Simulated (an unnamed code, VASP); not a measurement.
## Cu2O (Cuprite): VASP beside the unnamed code

Aim: how closely do two programs agree when they are given the same cell, functional and k mesh?

Method: plane waves, with VASP 6.6.1 beside it; band structure at LDA, band structure at PBEsol and band structure at r2SCAN, in the unnamed code.

The database entry behind the starting cell differs from later determinations by our own check (0.1 to 0.3 % short, probably kX units), so it need not match the best structure at ambient conditions.

**1. The starting structure**

Symmetry: Pn-3m, No. 224, cubic system. The conventional cell has a = 4.260 Å, b = 4.260 Å, c = 4.260 Å, α = 90.00°, β = 90.00°, γ = 90.00°. Nearest to Cu lie 2 O at 1.84 Å. Nearest to O lie 4 Cu at 1.84 Å. Farther neighbours and most contacts between anions are not listed.

Coordinates:

```cif
data_structure
_symmetry_space_group_name_H-M 'Pn-3m:1'
_symmetry_Int_Tables_number 224
_cell_length_a 4.2600
_cell_length_b 4.2600
_cell_length_c 4.2600
_cell_angle_alpha 90.000
_cell_angle_beta 90.000
_cell_angle_gamma 90.000
_cell_volume 77.31
loop_
_atom_site_label
_atom_site_type_symbol
_atom_site_symmetry_multiplicity
_atom_site_Wyckoff_symbol
_atom_site_fract_x
_atom_site_fract_y
_atom_site_fract_z
_atom_site_occupancy
Cu1 Cu 4 b 0.25000 0.25000 0.25000 1
O1 O 2 a 0.00000 0.00000 0.00000 1
```

**2. VASP: band structure, LDA**

Levels along a path test the potential and the projectors away from the mesh points.

Lines of VASP's logs that name or quote its potential files are left out.

Contents of INCAR:

```
SYSTEM = Cu2O
PREC = Accurate
ENCUT = 520
EDIFF = 1E-06
NELM = 100
ISMEAR = 0
SIGMA = 0.02
LREAL = .FALSE.
ALGO = Normal
GGA = CA
NBANDS = 44
LASPH = .TRUE.
LORBIT = 11
LWAVE = .FALSE.
LCHARG = .FALSE.
KPAR = 2
NCORE = 4
```

Contents of POSCAR:

```
Cu2O
1.0
    4.2600000000      0.0000000000      0.0000000000
    0.0000000000      4.2600000000      0.0000000000
    0.0000000000      0.0000000000      4.2600000000
Cu O
4 2
Direct
    0.2500000000      0.2500000000      0.2500000000
    0.2500000000      0.7500000000      0.7500000000
    0.7500000000      0.7500000000      0.2500000000
    0.7500000000      0.2500000000      0.7500000000
    0.0000000000      0.0000000000      0.0000000000
    0.5000000000      0.5000000000      0.5000000000
```

Contents of KPOINTS:

```
Automatic mesh
0
Gamma
3 3 3
0 0 0
```

Contents of KPOINTS_OPT:

```
Line mode
16
Line-mode
Reciprocal
  0.00000000   0.00000000   0.00000000 GAMMA
  0.00000000   0.50000000   0.00000000 X

  0.00000000   0.50000000   0.00000000 X
  0.50000000   0.50000000   0.00000000 M

  0.50000000   0.50000000   0.00000000 M
  0.00000000   0.00000000   0.00000000 GAMMA

  0.00000000   0.00000000   0.00000000 GAMMA
  0.50000000   0.50000000   0.50000000 R

  0.50000000   0.50000000   0.50000000 R
  0.00000000   0.50000000   0.00000000 X

  0.50000000   0.50000000   0.00000000 M
  0.50000000   0.50000000   0.50000000 R
```

Potentials, in the order of the species: Cu and O (PBE family, release 64).

The run is started by

```bash
$ mpirun -np 8 vasp_std
```

Numbers of over 12 decimals in the logs are rounded to 6 here.

The program printed:

```text
[banner, memory and clock lines left out]
running    8 mpi-ranks, on    1 nodes
 distrk:  each k-point on    4 cores,    2 groups
 distr:  one band on    4 cores,    1 groups

 POSCAR found type information on POSCAR CuO
 POSCAR found :  2 types and       6 ions
|                                                                             |
|               ----> ADVICE to this user running VASP <----                  |
|                                                                             |
|     You enforced a specific xc type in the INCAR file but a different       |
|     [... a line on the potential file left out ...]
|     I HOPE YOU KNOW WHAT YOU ARE DOING!                                     |
|                                                                             |

 LDA part: xc-table for (Slater(with rela. corr.)+CA(PZ))
 , standard interpolation
 POSCAR, INCAR and KPOINTS ok, starting setup
 FFT: planning ... GRIDC
 FFT: planning ... GRID_SOFT
 FFT: planning ... GRID
 WAVECAR not read
 entering main loop
       N       E                     dE             d eps       ncg     rms          rms(c)
DAV:   1     0.554006408732E+03    0.55401E+03   -0.23445E+04   352   0.197E+03
DAV:   2     0.609112427650E+02   -0.49310E+03   -0.45630E+03   352   0.405E+02
DAV:   3    -0.333670871164E+02   -0.94278E+02   -0.88148E+02   392   0.190E+02
DAV:   4    -0.390919021624E+02   -0.57248E+01   -0.56323E+01   480   0.549E+01
DAV:   5    -0.391845790770E+02   -0.92677E-01   -0.92610E-01   472   0.704E+00    0.201E+01
DAV:   6    -0.372513729675E+02    0.19332E+01   -0.52306E+01   456   0.129E+02    0.144E+01
DAV:   7    -0.326206907535E+02    0.46307E+01   -0.14001E+01   476   0.835E+01    0.284E+00
DAV:   8    -0.326254249771E+02   -0.47342E-02   -0.11229E+00   504   0.724E+00    0.145E+00
DAV:   9    -0.325946165200E+02    0.30808E-01   -0.62446E-02   460   0.285E+00    0.655E-01
DAV:  10    -0.325879207095E+02    0.66958E-02   -0.26099E-02   472   0.255E+00    0.185E-01
DAV:  11    -0.325875047517E+02    0.41596E-03   -0.21620E-03   488   0.567E-01    0.688E-02
DAV:  12    -0.325874201412E+02    0.84610E-04   -0.25456E-04   460   0.176E-01    0.192E-02
DAV:  13    -0.325874217043E+02   -0.15631E-05   -0.76803E-05   484   0.962E-02    0.725E-03
DAV:  14    -0.325874210773E+02    0.62697E-06   -0.44041E-06   368   0.346E-02
   1 F= -.32587421E+02 E0= -.32587421E+02  d E =-.369516E-24
 Start KPOINTS_OPT (optional k-point list driver)
k-point batch [1-4\96]
       N       E                     dE             ncg
DAV:   1     0.234130097486E+04    0.20059E+04      360
DAV:   2     0.444006116656E+03   -0.18973E+04      352
DAV:   3     0.772549076265E+02   -0.36675E+03      396
DAV:   4     0.534540566805E+02   -0.23801E+02      496
DAV:   5     0.532219425541E+02   -0.23211E+00      432
DAV:   6     0.532176219941E+02   -0.43206E-02      524
DAV:   7     0.532175522700E+02   -0.69724E-04      448
DAV:   8     0.532175492091E+02   -0.30608E-05      412
DAV:   9     0.532175490539E+02   -0.15528E-06      280
[...]
k-point batch [93-96\96]
       N       E                     dE             ncg
DAV:   1     0.228565056653E+04   -0.56800E+04      360
DAV:   2     0.408610739416E+03   -0.18770E+04      352
DAV:   3     0.592066606594E+02   -0.34940E+03      368
DAV:   4     0.416234122559E+02   -0.17583E+02      488
DAV:   5     0.414443684225E+02   -0.17904E+00      432
DAV:   6     0.414409810708E+02   -0.33874E-02      452
DAV:   7     0.414408738324E+02   -0.10724E-03      424
DAV:   8     0.414408680759E+02   -0.57564E-05      380
DAV:   9     0.414408677877E+02   -0.28829E-06      312
```

From OUTCAR (step 2):

```text
ion  position               nearest neighbor table
   1  0.250  0.250  0.250-   5 1.84   6 1.84
   2  0.250  0.750  0.750-   5 1.84   6 1.84
   3  0.750  0.750  0.250-   5 1.84   6 1.84
   4  0.750  0.250  0.750-   5 1.84   6 1.84
   5  0.000  0.000  0.000-   1 1.84   2 1.84   3 1.84   4 1.84
   6  0.500  0.500  0.500-   1 1.84   2 1.84   3 1.84   4 1.84

  LATTYP: Found a simple cubic cell.
 ALAT       =     4.2600000000

 Subroutine GETGRP returns: Found 48 space group operations
 (whereof 24 operations were pure point group operations)

The static configuration has the point symmetry T_d .
 The point group associated with its full space group is O_h .

 Found      4 irreducible k-points:

   k-points           NKPTS =      4   k-points in BZ     NKDIM =      4   number of bands    NBANDS=     44

   dimension x,y,z NGX =    32 NGY =   32 NGZ =   32
   dimension x,y,z NGXF=    64 NGYF=   64 NGZF=   64

   ENCUT  =  520.0 eV  38.22 Ry    6.18 a.u.   7.92  7.92  7.92*2*pi/ulx,y,z

   NELECT =      56.0000    total number of electrons

 k-points in reciprocal lattice and weights: Automatic mesh
   0.00000000  0.00000000  0.00000000       0.037
   0.33333333  0.00000000  0.00000000       0.222
   0.33333333  0.33333333  0.00000000       0.444
   0.33333333  0.33333333  0.33333333       0.296

 average (electrostatic) potential at core
       1 -65.7776       2 -65.7776       3 -65.7776       4 -65.7776       5 -71.9178
       6 -71.9178

 E-fermi :   4.4807

 k-point     1 :       0.0000    0.0000    0.0000
  band No.  band energies     occupation
    ...
     24       2.7669      2.00000
     25       2.7669      2.00000
     26       4.3398      2.00000
     27       4.3398      2.00000
     28       4.3398      2.00000
     29       4.8854      0.00000
     30       5.5552      0.00000
     31       5.5552      0.00000
     32      12.2262      0.00000
     33      12.2262      0.00000
    ...

 k-point     2 :       0.3333    0.0000    0.0000
  band No.  band energies     occupation
    ...
     24       2.6692      2.00000
     25       2.9424      2.00000
     26       2.9424      2.00000
     27       4.0822      2.00000
     28       4.0822      2.00000
     29       5.7869      0.00000
     30       7.0731      0.00000
     31       7.0930      0.00000
     32      10.3321      0.00000
     33      11.8190      0.00000
    ...

 k-point     3 :       0.3333    0.3333    0.0000
  band No.  band energies     occupation
    ...
     24       2.9555      2.00000
     25       2.9908      2.00000
     26       3.0335      2.00000
     27       3.6822      2.00000
     28       3.8834      2.00000
     29       6.2082      0.00000
     30       6.7403      0.00000
     31       7.9179      0.00000
     32       8.7008      0.00000
     33      11.0033      0.00000
    ...

  Total       -3.2766930     -3.2766930     -3.2766930      0.0000000      0.0000000     -0.0000000
  in kB      -67.9074691    -67.9074691    -67.9074691      0.0000000      0.0000000     -0.0000000
  external PRESSURE =     -67.9074691 kB  Pullay stress =       0.0000000 kB

  energy-cutoff  :      520.00
  volume of cell :       77.31
      direct lattice vectors                 reciprocal lattice vectors
     4.260000000  0.000000000  0.000000000     0.234741784  0.000000000  0.000000000
     0.000000000  4.260000000  0.000000000     0.000000000  0.234741784  0.000000000
     0.000000000  0.000000000  4.260000000     0.000000000  0.000000000  0.234741784

 POSITION                                       TOTAL-FORCE (eV/Angst)
 -----------------------------------------------------------------------------------
      1.06500      1.06500      1.06500         0.000000      0.000000     -0.000000
      1.06500      3.19500      3.19500        -0.000000     -0.000000     -0.000000
      3.19500      3.19500      1.06500         0.000000      0.000000      0.000000
      3.19500      1.06500      3.19500        -0.000000     -0.000000      0.000000
      0.00000      0.00000      0.00000         0.000000     -0.000000     -0.000000
      2.13000      2.13000      2.13000        -0.000000     -0.000000     -0.000000
 -----------------------------------------------------------------------------------
    total drift:                               -0.000000      0.000000      0.000000

  FREE ENERGIE OF THE ION-ELECTRON SYSTEM (eV)
  ---------------------------------------------------
  free  energy   TOTEN  =       -32.5874210773 eV

  energy  without entropy=      -32.5874210773  energy(sigma->0) =      -32.58742108

 total charge
# of ion       s       p       d       tot
------------------------------------------
    1        0.436   0.332   9.234  10.001
    2        0.436   0.332   9.234  10.001
    3        0.436   0.332   9.234  10.001
    4        0.436   0.332   9.234  10.001
    5        1.528   3.463   0.000   4.991
    6        1.528   3.463   0.000   4.991
--------------------------------------------------
tot          4.799   8.253  36.935  49.988

[... 1 further part left out ...]
```

This run has no spin polarisation, although Cu can carry a moment. The PAW data sets were made with PBE, though LDA sets exist; this is a small mismatch. At this level the cell is under a tension of 6.8 GPa, so at these settings it is away from equilibrium.

**3. The unnamed code: band structure, LDA**

The unnamed code runs on its default PAW (the set named soft_2) files.

The same cell, functional (in two slightly different forms), mesh and smearing now go to the unnamed code, which takes its cutoff from its data sets.

Contents of input.yaml:

```yaml
crystal:
  lattice:
    - [4.26, 0.0, 0.0]
    - [0.0, 4.26, 0.0]
    - [0.0, 0.0, 4.26]
  atoms:
    - { symbol: Cu, position: [0.25, 0.25, 0.25] }
    - { symbol: Cu, position: [0.25, 0.75, 0.75] }
    - { symbol: Cu, position: [0.75, 0.75, 0.25] }
    - { symbol: Cu, position: [0.75, 0.25, 0.75] }
    - { symbol: O, position: [0.0, 0.0, 0.0] }
    - { symbol: O, position: [0.5, 0.5, 0.5] }
hamiltonian:
  xc: lda
  pseudopotentials: { kind: paw }
kpoints:
  mp_grid: { grid: [3, 3, 3] }
  band_path:
    path:
      - [0.0, 0.0, 0.0]
      - [0.0, 0.1, 0.0]
      - [0.0, 0.2, 0.0]
      - [0.0, 0.3, 0.0]
      - [0.0, 0.43333, 0.0]
      - [0.0, 0.5, 0.0]
      - [0.1, 0.5, 0.0]
      - [0.2, 0.5, 0.0]
      - [0.33333, 0.5, 0.0]
      - [0.43333, 0.5, 0.0]
      - [0.5, 0.5, 0.0]
      - [0.36667, 0.36667, 0.0]
      - [0.26667, 0.26667, 0.0]
      - [0.16667, 0.16667, 0.0]
      - [0.06667, 0.06667, 0.0]
      - [0.03333, 0.03333, 0.03333]
      - [0.13333, 0.13333, 0.13333]
      - [0.23333, 0.23333, 0.23333]
      - [0.33333, 0.33333, 0.33333]
      - [0.46667, 0.46667, 0.46667]
      - [0.46667, 0.5, 0.46667]
      - [0.36667, 0.5, 0.36667]
      - [0.23333, 0.5, 0.23333]
      - [0.13333, 0.5, 0.13333]
      - [0.03333, 0.5, 0.03333]
      - [0.5, 0.5, 0.03333]
      - [0.5, 0.5, 0.16667]
      - [0.5, 0.5, 0.26667]
      - [0.5, 0.5, 0.36667]
      - [0.5, 0.5, 0.5]
    npoints: 1
scf:
  occupations: { method: gaussian, width: 0.02 }
  n_extra_bands: 9
output:
  forces: true
  stress: true
  eigenvalues: true
```

The run is started by

```bash
$ dft run input.yaml --threads 4 --pin off --max-ram 9216MiB --backend cpu --events-out ev --progress --plain --runs-dir out
```

The program printed:

```text
scf.n_extra_bands = 9 over 44 filled bands (N_el = 88.0): the run solves 53 bands
Engine: dft, aarch64-unknown-linux-gnu
Pseudopotentials: kind: paw
Pseudopotential: Cu, paw, valence charge 19, recommended cutoff 420 eV (normal), Cu.paw
Pseudopotential: O, paw, valence charge 6, recommended cutoff 420 eV (normal), O.paw
Functional definition: SPW92
  exchange = slater_x
  correlation = pw_c
Crystal: 6 atoms, lattice volume = 77.309 Å³
Basis set: ecut = 420 eV, 1503 PW (Γ)
Bands: 53, of which v1, the nominal top of the filled ones, is band 44 counted from 1 (43 counted from 0)
Symmetry: 48 space group operations
Space group: Pn-3m (ITA 224), of the structure as read, at distance tolerance 4.3e-5 Å
k-points: 4 of 27
Non-local potential: Cu, projectors of the file, l = 0: 3, l = 1: 2, l = 2: 3, l = 3: 1
Non-local potential: O, projectors of the file, l = 0: 2, l = 1: 2, l = 2: 1
PAW form: soft (Blöchl's): semilocal exchange-correlation on the pseudo side does not see the compensation charge
PAW frozen core: Cu, regenerated for the run's functional, and the local potential with it (the file was generated under x = pbe(κ = 0.804, μ = 0.219515), c = pbe(β = 0.066725))
PAW frozen core: O, regenerated for the run's functional, and the local potential with it (the file was generated under x = pbe(κ = 0.804, μ = 0.219515), c = pbe(β = 0.066725))
PAW one-centre angular grid: Cu, 590 points (default); XC on 64 Gauss nodes
PAW one-centre angular grid: O, 110 points (default); XC on 64 Gauss nodes
Initial density: superposition of atomic densities (neutral atoms: chi_scale 0, normalization atom), corrected by the library's trained network
Initial wavefunctions: pseudopotential atomic-orbital guess
Functional: x = slater, c = lda
SCF iter   1: F=—  HF=-27330.493198 eV  |F-HF|=—  |Δ(HF+E_count)|=         —  Δρ=2.25e-2  dr2=2.30e-1  ethr=1.77e-3  ⟨swp⟩=6.0  Hψ=726  notcnv=0
preconditioner: auto → Resta (q_TF=auto, 2.788 Å⁻¹)  ε∞=11.3  [insulator: Δε(μ)=0.528 eV  Ē_g=9.852 eV  σ=0.020 eV  W_gap=1.00  n_scr=26 (ndim 8)  ℏωp=31.6 eV  f_vac=0.023  D(μ)=0.00/eV (n_scr^D=0)  ε∞_Penn≈11.3]
SCF iter   2: F=—  HF=-27330.457939 eV  |F-HF|=—  |Δ(HF+E_count)|=   3.53e-2  Δρ=1.09e-2  dr2=5.47e-2  ethr=2.61e-4  ⟨swp⟩=2.0  Hψ=372  notcnv=0  defer=12
SCF iter   3: F=—  HF=-27330.437969 eV  |F-HF|=—  |Δ(HF+E_count)|=   2.00e-2  Δρ=4.92e-3  dr2=8.72e-3  ethr=6.22e-5  ⟨swp⟩=2.5  Hψ=386  notcnv=0  defer=12
SCF iter   4: F=—  HF=-27330.436353 eV  |F-HF|=—  |Δ(HF+E_count)|=   1.62e-3  Δρ=1.78e-3  dr2=1.10e-3  ethr=9.90e-6  ⟨swp⟩=2.5  Hψ=287  notcnv=0  defer=12
SCF iter   5: F=—  HF=-27330.436034 eV  |F-HF|=—  |Δ(HF+E_count)|=   3.19e-4  Δρ=2.93e-4  dr2=4.45e-5  ethr=1.25e-6  ⟨swp⟩=2.5  Hψ=285  notcnv=0  defer=12
SCF iter   6: F=—  HF=-27330.436077 eV  |F-HF|=—  |Δ(HF+E_count)|=   4.25e-5  Δρ=6.64e-5  dr2=1.39e-6  ethr=5.06e-8  ⟨swp⟩=2.0  Hψ=297  notcnv=0  defer=12
SCF iter   7: F=—  HF=-27330.436077 eV  |F-HF|=—  |Δ(HF+E_count)|=   3.46e-7  Δρ=2.44e-5  dr2=2.01e-7  ethr=1.58e-9  ⟨swp⟩=2.2  Hψ=236  notcnv=0  defer=12
SCF iter   8: F=-27330.436077 eV  HF=-27330.436077 eV  |F-HF|=1.27e-9  |Δ(HF+E_count)|=   5.38e-8  Δρ=2.50e-6  dr2=4.58e-9  ethr=1.14e-10  ⟨swp⟩=8.2  Hψ=785  notcnv=0
SCF 1 converged in 8 iterations: F = -27330.436077 eV  dr2 = 4.58e-9
  greatest PAW one-centre occupation: 1.000 electrons in one spin orbital (limit 2), on the Cu atom at site 3 (counted from 0), in its partial waves of l = 0
NSCF: frozen V_eff on 30 k-points
SCF converged after 8 iterations
Free energy (F): -27330.436077 eV
Harris-Foulkes:  -27330.436077 eV  (|F-HF|=1.27e-9)
Internal energy: -27330.436077 eV  (E = F + TS)
E sigma→0 (E₀):  -27330.436077 eV
Fermi energy:    10.816790 eV
--- Per-component energies (eV) ---
  E_band       = -1852.796386
  E_kinetic    = 1543.666373
  E_local      = -19746.167273  (includes V_loc(G=0)·N_el)
  E_nonlocal   = 1695.473319
  E_hartree    = 8597.875726
  E_xc         = -493.482768
  E_vxc        = -638.345224  (∫ρ·V_xc dr)
  E_paw        = -6679.540647  (= ΣΔE_a)
  E_vpaw       = -1903.183798  (= ΣTr[D̂ρ^β])
  E_aug_tail   = 0.005860  (compensation charges beyond the density's cutoff)
  E_ewald      = -12250.259150
  E_core_change = 1.992483  (= ΣΔE_core)
  E_smearing   = -0.000000  (= −TS)
  E_closure    = 0.000000  (closes the sum)
  Σ components = -27330.436077   (vs F -27330.436077, Δ=0.00e0)
--- Forces (eV/Å), atoms counted from 1 ---
  atom   1  Cu     0.00000000    -0.00000000     0.00000000
  atom   2  Cu     0.00000000    -0.00000000     0.00000000
  atom   3  Cu     0.00000000    -0.00000000    -0.00000000
  atom   4  Cu     0.00000000    -0.00000000     0.00000000
  atom   5  O      0.00000000    -0.00000000    -0.00000000
  atom   6  O      0.00000000     0.00000000    -0.00000000
  max |Σ_I F_I| component: 3.47e-18 eV/Å
--- Stress (GPa, compression-positive) ---
       -8.070302       0.000000       0.000000
        0.000000      -8.070302       0.000000
        0.000000       0.000000      -8.070302
  P = ⅓ Tr σ = -8.0703 GPa (-80.703 kbar)
--- Band table (eV) ---
  k-point 0: bands = [... 40 lower, 8.9912, 10.5476, 10.5476, 10.5476, 11.0852, 11.7387, 11.7387, 18.3905, ... 5 higher]
  k-point 1: bands = [... 40 lower, 9.1517, 9.1517, 10.2890, 10.2890, 11.9815, 13.2625, 13.2850, 16.5194, ... 5 higher]
  k-point 2: bands = [... 40 lower, 9.1997, 9.2407, 9.8900, 10.0890, 12.3998, 12.9301, 14.1077, 14.8884, ... 5 higher]
  k-point 3: bands = [... 40 lower, 9.3303, 9.7777, 9.7777, 9.7827, 12.8890, 13.5643, 13.5643, 14.6034, ... 5 higher]
```

Run time: 1.2 s. Hardware: 4 threads of Arm Neoverse V2, shared host; peak memory 0.36 GiB.

**4. Differences**

Known differences besides the PAW data sets themselves: the two LDA forms differ slightly; the data sets hold 88 valence electrons in the unnamed code (default PAW (the set named soft_2) files) and 56 in VASP; the cutoff is 420 eV in the unnamed code and 520 eV in VASP; the unnamed code makes its cores anew for this functional, VASP keeps those of its PBE data sets. Total energies have different zeros and are not compared.

Both answers:

```csv
quantity,unnamed code,VASP,difference
pressure (GPa),-8.07,-6.79,-1.28
gap over the path points (eV),0.538,0.546,-0.008
```

Levels at points of the path, from each program's valence-band top (eV; 4 filled, then empty):

```csv
k (reciprocal lattice),unnamed code,VASP
0.000 0.000 0.000,-1.56 0.00 0.00 0.00 0.54 1.19 1.19,-1.57 0.00 0.00 0.00 0.55 1.22 1.22
0.000 0.100 0.000,-1.57 -0.43 -0.03 -0.03 0.63 1.36 1.65,-1.58 -0.43 -0.03 -0.03 0.63 1.38 1.67
0.000 0.200 0.000,-1.58 -1.08 -0.10 -0.10 0.88 1.81 2.33,-1.59 -1.08 -0.10 -0.10 0.89 1.83 2.35
0.000 0.300 0.000,-1.46 -1.46 -0.21 -0.21 1.28 2.46 2.71,-1.46 -1.46 -0.21 -0.21 1.29 2.48 2.73
0.000 0.433 0.000,-1.23 -1.23 -0.38 -0.38 1.93 2.54 3.56,-1.23 -1.23 -0.38 -0.38 1.95 2.55 3.58
0.000 0.500 0.000,-1.18 -1.18 -0.41 -0.41 2.26 2.26 4.20,-1.18 -1.18 -0.41 -0.41 2.27 2.27 4.21
0.100 0.500 0.000,-1.20 -1.20 -0.44 -0.44 2.28 2.28 4.11,-1.20 -1.20 -0.44 -0.44 2.29 2.29 4.13
0.200 0.500 0.000,-1.22 -1.22 -0.51 -0.51 2.27 2.27 3.94,-1.22 -1.22 -0.51 -0.51 2.29 2.29 3.96
0.333 0.500 0.000,-1.23 -1.23 -0.61 -0.61 2.09 2.09 3.83,-1.23 -1.23 -0.61 -0.61 2.10 2.10 3.85
0.433 0.500 0.000,-1.21 -1.21 -0.66 -0.66 1.93 1.93 3.83,-1.21 -1.21 -0.66 -0.66 1.94 1.94 3.85
```

Among the levels compared (up to four filled and three empty ones at each point), filled levels agree within 16 meV and empty ones within 29 meV. The unnamed code's pressure holds a Pulay correction of 0.51 GPa; VASP's holds none.

**5. What moves the difference**

The difference is large enough to ask for its cause, so further runs change the set-up of one program at a time, as the table lists.

```
                                                           run  difference in pressure (GPa)
                                                      as above                          -1.3
cores kept as stored, as VASP does, whose cores stay as stored                          -1.2
                            unnamed's all-electron LAPW method                          -1.1
                     unnamed's larger PAW set (cutoff 1050 eV)                          -1.0
                   norm-conserving potentials (cutoff 1252 eV)                          -1.2
```

Wall times of the further runs, in the table's order: the unnamed code 1.2 s, the unnamed code 16 s, the unnamed code 4.2 s and the unnamed code 3.8 s, on 4 threads of Arm Neoverse V2, shared host.

(Continued in part 2 of 2.)

[Lines on the potential files, build, host, timing and source positions are cut from VASP's logs without a mark.]

[Logs are printed without paths, hosts, clocks, repeated set-up lines and the standing remarks that a program may print on its own settings, such as how far it seeks lower states.]

[Hosts, paths, dates, database ids (printed as entryN), source tags and the programs' standing remarks are cut or masked in the printed files.]
